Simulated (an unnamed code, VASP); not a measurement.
# Cross-check of K2Se between VASP and the unnamed code, part 2 of 2

One calculation is typed for both programs; each brings its own data sets and cutoff. How far apart do they land? The cell is taken from a series of VASP runs on this material, whose earlier steps may have relaxed, scaled or displaced it; both programs get it as it stands.

VASP 6.6.1 and the unnamed code.

So far. Step 2 (VASP: band structure, LDA, spin-orbit coupling): The run ends at a pressure of -1.43 GPa.

**4. Differences**

Known differences besides the potentials themselves: spin-orbit coupling enters by fully relativistic files in the unnamed code and inside the spheres in VASP; the two LDA forms differ slightly; the data sets hold 34 valence electrons in the unnamed code (fully relativistic PAW (standard-fr) files) and 24 in VASP; the cutoff is 420 eV in the unnamed code and 400 eV in VASP; VASP's log shows a relativistic correction to its local exchange, the unnamed code's none. Total energies have different zeros and are not compared.

Compared:

```tsv
quantity	unnamed code	VASP	difference
pressure (GPa)	-1.48	-1.43	-0.05
gap over the path points (eV)	1.801	1.810	-0.010
```

Levels at points of the path, from each program's valence-band top (eV; 6 filled, then empty):

```tsv
k (reciprocal lattice)	unnamed code	VASP
0.000 0.000 0.000	-0.44 -0.44 -0.14 -0.14 -0.14 -0.14 1.80 1.80 5.06 5.06 5.06 5.06	-0.44 -0.44 -0.14 -0.14 -0.14 -0.14 1.81 1.81 5.05 5.05 5.05 5.05
0.167 0.000 0.167	-0.59 -0.59 -0.24 -0.24 -0.10 -0.10 2.56 2.56 4.78 4.78 5.26 5.26	-0.59 -0.59 -0.24 -0.24 -0.10 -0.10 2.58 2.58 4.78 4.78 5.25 5.25
0.333 0.000 0.333	-0.85 -0.85 -0.21 -0.21 -0.03 -0.03 3.37 3.37 4.79 4.79 5.15 5.15	-0.85 -0.85 -0.20 -0.20 -0.03 -0.03 3.37 3.37 4.80 4.80 5.15 5.15
0.500 0.000 0.500	-0.93 -0.93 -0.18 -0.18 0.00 0.00 3.09 3.09 4.64 4.64 6.11 6.11	-0.92 -0.92 -0.17 -0.17 0.00 0.00 3.09 3.09 4.64 4.64 6.11 6.11
0.500 0.083 0.583	-0.88 -0.88 -0.21 -0.21 -0.03 -0.03 3.15 3.15 4.72 4.72 6.00 6.00	-0.88 -0.88 -0.21 -0.21 -0.03 -0.03 3.15 3.15 4.72 4.72 6.00 6.00
0.500 0.183 0.683	-0.72 -0.72 -0.35 -0.35 -0.08 -0.08 3.29 3.29 4.98 4.98 5.54 5.54	-0.72 -0.72 -0.35 -0.35 -0.08 -0.08 3.29 3.29 4.98 4.98 5.54 5.54
0.500 0.250 0.750	-0.64 -0.64 -0.43 -0.43 -0.09 -0.09 3.33 3.33 5.22 5.22 5.26 5.26	-0.64 -0.64 -0.43 -0.43 -0.09 -0.09 3.33 3.33 5.22 5.22 5.26 5.26
0.450 0.300 0.750	-0.69 -0.69 -0.39 -0.39 -0.08 -0.08 3.34 3.34 5.02 5.02 5.49 5.49	-0.68 -0.68 -0.39 -0.39 -0.08 -0.08 3.34 3.34 5.02 5.02 5.49 5.49
0.408 0.342 0.750	-0.73 -0.73 -0.35 -0.35 -0.07 -0.07 3.34 3.34 4.88 4.88 5.73 5.73	-0.72 -0.72 -0.35 -0.35 -0.07 -0.07 3.34 3.34 4.88 4.88 5.73 5.73
0.350 0.350 0.700	-0.68 -0.68 -0.40 -0.40 -0.07 -0.07 3.45 3.45 4.87 4.87 5.77 5.77	-0.68 -0.68 -0.40 -0.40 -0.07 -0.07 3.45 3.45 4.87 4.87 5.77 5.77
```

Among the levels compared at these points, filled levels agree within 6 meV and empty ones within 10 meV.

**5. VASP: single point, LDA, spin-orbit coupling**

A single point gives forces, pressure and levels at one fixed geometry, so differences don't come from the geometry; what else differs is listed under the comparison.

INCAR reads:

```
SYSTEM = K2Se
PREC = Accurate
ENCUT = 400
EDIFF = 1E-08
NELM = 100
ISMEAR = 0
SIGMA = 0.02
LREAL = .FALSE.
ALGO = Normal
GGA = CA
LNONCOLLINEAR = .TRUE.
MAGMOM = 0 0 0 0 0 0 0 0 0
NBANDS = 36
GGA_COMPAT = .FALSE.
LASPH = .TRUE.
LSORBIT = .TRUE.
LORBIT = 11
LWAVE = .FALSE.
LCHARG = .FALSE.
KPAR = 4
```

POSCAR reads:

```
K2Se
1.0
    0.0000000000      3.8380000000      3.8380000000
    3.8380000000      0.0000000000      3.8380000000
    3.8380000000      3.8380000000      0.0000000000
K Se
2 1
Direct
    0.2500000000      0.2500000000      0.2500000000
    0.7500000000      0.7500000000      0.7500000000
    0.0000000000      0.0000000000      0.0000000000
```

KPOINTS reads:

```
Automatic mesh
0
Gamma
6 6 6
0 0 0
```

KPOINTS_OPT reads:

```
points round the band edges
26
Reciprocal
  0.5000000000   0.5000000000   0.0000000000 1
  0.0000000000   0.0000000000   0.0000000000 1
  0.5000000000   0.4951133066  -0.0048866934 1
  0.5000000000   0.5048866934   0.0048866934 1
  0.4951133066   0.5000000000  -0.0048866934 1
  0.5048866934   0.5000000000   0.0048866934 1
  0.4951133066   0.4951133066   0.0000000000 1
  0.5048866934   0.5048866934   0.0000000000 1
  0.5000000000   0.4816748999  -0.0183251001 1
  0.5000000000   0.5183251001   0.0183251001 1
  0.4816748999   0.5000000000  -0.0183251001 1
  0.5183251001   0.5000000000   0.0183251001 1
  0.4816748999   0.4816748999   0.0000000000 1
  0.5183251001   0.5183251001   0.0000000000 1
  0.0000000000  -0.0048866934  -0.0048866934 1
  0.0000000000   0.0048866934   0.0048866934 1
 -0.0048866934   0.0000000000  -0.0048866934 1
  0.0048866934   0.0000000000   0.0048866934 1
 -0.0048866934  -0.0048866934   0.0000000000 1
  0.0048866934   0.0048866934   0.0000000000 1
  0.0000000000  -0.0183251001  -0.0183251001 1
  0.0000000000   0.0183251001   0.0183251001 1
 -0.0183251001   0.0000000000  -0.0183251001 1
  0.0183251001   0.0000000000   0.0183251001 1
 -0.0183251001  -0.0183251001   0.0000000000 1
  0.0183251001   0.0183251001   0.0000000000 1
```

The projector-augmented-wave data sets are K_sv and Se (LDA family, release 64).

Started as:

```
$ mpirun -np 4 vasp_ncl
```

Numbers of over 12 decimals in the logs are rounded to 6 here.

Log:

```text
[... set-up lines as in an earlier step ...]
 entering main loop
       N       E                     dE             d eps       ncg     rms          rms(c)
[... 12 cycles as in an earlier step ...]
DAV:  13    -0.989003080615E+01   -0.10585E-04   -0.19361E-05  1508   0.173E-02    0.260E-02
DAV:  14    -0.989004191615E+01   -0.11110E-04   -0.75898E-06  1304   0.127E-02    0.639E-03
DAV:  15    -0.989004196183E+01   -0.45686E-07   -0.18237E-07  1504   0.295E-03    0.417E-03
DAV:  16    -0.989004190409E+01    0.57740E-07   -0.27361E-07  1472   0.392E-03    0.980E-04
DAV:  17    -0.989004190880E+01   -0.47050E-08   -0.33504E-08  1408   0.983E-04
   1 F= -.98900419E+01 E0= -.98900419E+01  d E =-.216627E-26  mag=     0.0000     0.0000     0.0000
 Start KPOINTS_OPT (optional k-point list driver)
k-point batch [1-16\26]
       N       E                     dE             ncg
DAV:   1    -0.245893954688E+04   -0.96392E+04     1160
DAV:   2    -0.474690861389E+04   -0.22880E+04     1336
DAV:   3    -0.494817687722E+04   -0.20127E+03     1784
DAV:   4    -0.495919665977E+04   -0.11020E+02     1904
[...]
DAV:   8    -0.495953334854E+04   -0.15060E-05     1732
DAV:   9    -0.495953334858E+04   -0.42773E-07     1544
DAV:  10    -0.495953334859E+04   -0.18017E-08     1156
k-point batch [17-26\26]
       N       E                     dE             ncg
DAV:   1     0.628001497123E+03   -0.15990E+04      720
DAV:   2    -0.840728687723E+03   -0.14687E+04      836
DAV:   3    -0.966397290949E+03   -0.12567E+03     1128
DAV:   4    -0.971709373912E+03   -0.53121E+01     1040
[...]
DAV:   8    -0.971949142696E+03   -0.44070E-05     1080
DAV:   9    -0.971949142763E+03   -0.66568E-07      904
DAV:  10    -0.971949142770E+03   -0.78221E-08      736
```

OUTCAR, selected parts (step 5):

```text
  Total       -1.0093385     -1.0093385     -1.0093385      0.0000000      0.0000000      0.0000000
  in kB      -14.3021896    -14.3021896    -14.3021896      0.0000000      0.0000000      0.0000000
  external PRESSURE =     -14.3021896 kB  Pullay stress =       0.0000000 kB

 POSITION                                       TOTAL-FORCE (eV/Angst)
 -----------------------------------------------------------------------------------
      1.91900      1.91900      1.91900        -0.000000      0.000000      0.000000
      5.75700      5.75700      5.75700        -0.000000      0.000000     -0.000000
      0.00000      0.00000      0.00000         0.000000     -0.000000     -0.000000
 -----------------------------------------------------------------------------------
    total drift:                                0.000000      0.000000      0.000000

  FREE ENERGIE OF THE ION-ELECTRON SYSTEM (eV)
  ---------------------------------------------------
  free  energy   TOTEN  =        -9.8900419088 eV

  energy  without entropy=       -9.8900419088  energy(sigma->0) =       -9.89004191

 magnetization (x)
# of ion       s       p       d       tot
------------------------------------------
    1       -0.000  -0.000   0.000  -0.000
    2       -0.000  -0.000   0.000  -0.000
    3       -0.000   0.000   0.000  -0.000
--------------------------------------------------
tot         -0.000  -0.000   0.000  -0.000

 magnetization (y)
# of ion       s       p       d       tot
------------------------------------------
    1        0.000   0.000   0.000   0.000
    2        0.000  -0.000   0.000  -0.000
    3        0.000   0.000  -0.000   0.000
--------------------------------------------------
tot          0.000  -0.000  -0.000  -0.000

 magnetization (z)
# of ion       s       p       d       tot
------------------------------------------
    1        0.000  -0.000   0.000  -0.000
    2        0.000  -0.000   0.000  -0.000
    3        0.000   0.000  -0.000   0.000
--------------------------------------------------
tot          0.000  -0.000  -0.000  -0.000

[... 2 parts as in an earlier step ...]

[... 1 further part left out ...]
[key lines of the parts left out:]
E-fermi :  -0.6303
```

The run ends at a pressure of -1.43 GPa.

**6. The unnamed code: single point, LDA, spin-orbit coupling**

The same cell, functional (in two slightly different forms), mesh and smearing now go to the unnamed code, which takes its cutoff from its data sets.

The cell is taken from a series of VASP runs on this material, whose earlier steps may have relaxed, scaled or displaced it; both programs get it as it stands.

input.yaml reads:

```yaml
crystal:
  lattice:
    - [0.0, 3.838, 3.838]
    - [3.838, 0.0, 3.838]
    - [3.838, 3.838, 0.0]
  atoms:
    - { symbol: K, position: [0.25, 0.25, 0.25] }
    - { symbol: K, position: [0.75, 0.75, 0.75] }
    - { symbol: Se, position: [0.0, 0.0, 0.0] }
hamiltonian:
  xc: lda
  pseudopotentials: { kind: paw_fr }
magnetization:
  noncollinear: true
  spin_orbit: true
kpoints:
  mp_grid: { grid: [6, 6, 6] }
scf:
  occupations: { method: gaussian, width: 0.02 }
  n_extra_bands: 8
output:
  forces: true
  stress: true
  eigenvalues: true
```

Started as:

```
$ dft run input.yaml --threads 2 --pin off --max-ram 4608MiB --backend cpu --events-out ev --progress --plain --runs-dir out
```

Log:

```text
[...]
Crystal: 3 atoms, lattice volume = 113.069 Å³
Basis set: ecut = 420 eV, 2229 PW (Γ)
Bands: 42, of which v1, the nominal top of the filled ones, is band 34 counted from 1 (33 counted from 0)
Symmetry: 48 space group operations + 48 with time reversal
[...]
k-points: 16 of 216
[...]
k-point 0: bands = [... 30 lower, 2.4668, 2.4668, 2.4668, 2.4668, 4.4066, 4.4066, 7.6679, 7.6679, ... 4 higher]
  k-point 1: bands = [... 30 lower, 2.3648, 2.3648, 2.4948, 2.4948, 4.9910, 4.9910, 7.6806, 7.6806, ... 4 higher]
  k-point 2: bands = [... 30 lower, 2.3709, 2.3709, 2.5508, 2.5508, 6.0205, 6.0205, 7.7793, 7.7793, ... 4 higher]
  k-point 15: bands = [... 30 lower, 2.2845, 2.2845, 2.5324, 2.5324, 5.8732, 5.8732, 7.5331, 7.5331, ... 4 higher]
[key lines of the parts left out:]
SCF converged after 7 iterations
Magnetization: |M| = 0.0000 μB,  M = (+0.0000, +0.0000, +0.0000) μB
Free energy (F): -8379.328696 eV
Fermi energy:    3.506353 eV
P = ⅓ Tr σ = -1.4807 GPa (-14.807 kbar)
```

The job ended after 10 s (2 threads of Arm Neoverse N1, shared host; peak memory 0.55 GiB).

The run ends at a pressure of -1.48 GPa.

**7. Differences**

The two programs side by side:

```tsv
quantity	unnamed code	VASP	difference
pressure (GPa)	-1.48	-1.43	-0.05
gap on the k mesh (eV)	1.801	1.810	-0.010
```

A gap on the mesh is an upper bound, since the band edges may lie between its points.

**8. Other set-ups**

Further runs change the set-up of one program: the unnamed code's method, potentials or start, or VASP's data sets, cutoff or form of LDA. The table gives the unnamed code less VASP for each quantity, since a change that brings one quantity closer may part another.

```tsv
run	pressure (GPa)	gap on the k mesh (eV)
as above	-0.050	-0.0096
The unnamed code's all-electron LAPW method	-0.050	-0.010
```

The further unnamed-code run took 48 s on 2 threads of Arm Neoverse N1, shared host.

**9. What came out**

* difference in gap over the path points (band structure, LDA, spin-orbit coupling): -0.0096 eV
* difference in gap on the k mesh (single point, LDA, spin-orbit coupling): -0.0096 eV

**Reading.** The difference in gap over the path points is -0.0096 eV (band structure, LDA, spin-orbit coupling), within the 0.08 eV picked in this series as the mark of a large difference. For single point, LDA, spin-orbit coupling, no further run moves any of the tabulated differences by more than a quarter of its size. 3 further runs of this series are not shown here. Such differences can come from data sets, numerical settings and the points named under the comparisons, not from the functional's error against experiment.

[Lines on the potential files, build, host, timing and source positions are cut from VASP's logs without a mark.]

[Logs are printed without paths, hosts, clocks, repeated set-up lines and the standing remarks that a program may print on its own settings, such as how far it seeks lower states.]

[Hosts, paths, dates, database ids (printed as entryN), source tags and the programs' standing remarks are cut or masked in the printed files.]
